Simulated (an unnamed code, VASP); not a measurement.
TaCo: VASP beside the unnamed code

Contents of INCAR:

```
  PREC = Accurate
  ENCUT = 520
  EDIFF = 1E-6
  ISMEAR = -1
  SIGMA = 0.1
  LREAL = False
  LASPH = True
  NELM = 150
  ALGO = Normal
  ISIF = 2
  LWAVE = False
  LCHARG = False
  ISPIN = 2
  MAGMOM = 0 0 2.5 -2.5
  LORBIT = 11
  LMAXMIX = 4
  GGA = PS
  NBANDS = 32
```

File KPOINTS:

```
regular mesh
0
Gamma
  5 10 10
```

POSCAR

```
TaCo
1.0
    6.1367980000      0.0000000000      0.0000000000
    0.0000000000      3.0683990000      0.0000000000
    0.0000000000      0.0000000000      3.0683990000
Ta Co
2 2
Direct
    0.0000000000      0.0000000000      0.0000000000
    0.5000000000      0.0000000000      0.0000000000
    0.2500000000      0.5000000000      0.5000000000
    0.7500000000      0.5000000000      0.5000000000
```

Input for the unnamed code:

```yaml
crystal:
  lattice:
    - [6.136798, 0.0, 0.0]
    - [0.0, 3.068399, 0.0]
    - [0.0, 0.0, 3.068399]
  atoms:
    - { symbol: Ta, position: [0.0, 0.0, 0.0] }
    - { symbol: Co, position: [0.25, 0.5, 0.5], spin: 2.5 }
    - { symbol: Ta, position: [0.5, 0.0, 0.0] }
    - { symbol: Co, position: [0.75, 0.5, 0.5], spin: -2.5 }
kpoints:
  mp_grid:
    grid: [5, 10, 10]
    shift: [0.0, 0.0, 0.0]
hamiltonian:
  xc: pbesol
magnetization:
  spin_polarized: true
scf:
  occupations:
    method: fermi_dirac
output:
  eigenvalues: true
```

Alike in both runs: task single point; functional PBEsol; k mesh 5 × 10 × 10; collinear spin.

```csv
,VASP,unnamed code
version,VASP 6.6.1,unnamed code
potentials or method,"VASP PAW PBE potentials, release 64 (Ta_pv, Co)","plane waves, PAW"
plane-wave cutoff (eV),520,420
occupations,"fermi-dirac, width 0.1 eV",fermi-dirac
valence electrons in the cell,40,60
```

|  | VASP | unnamed code | unnamed code less VASP |
| --- | --- | --- | --- |
| gap on the k mesh at the Fermi level (eV) | none | none | - |
| net moment per atom (μB) | 0.00 | 0.00 | 0.000 |
| size of the moment on the site where the two differ most (μB) | 0.94 | 1.02 | +0.083 |

VASP's potentials were made for PBE, not for PBEsol. Site moments also hang on the region over which each program counts them. A gap of «none» marks a metal or a gap that the smearing closes. VASP's potentials hold 40 valence electrons a cell and the unnamed code's 60, so a difference there can come from the potentials and not from the codes.

Neither program's run includes spin-orbit coupling.
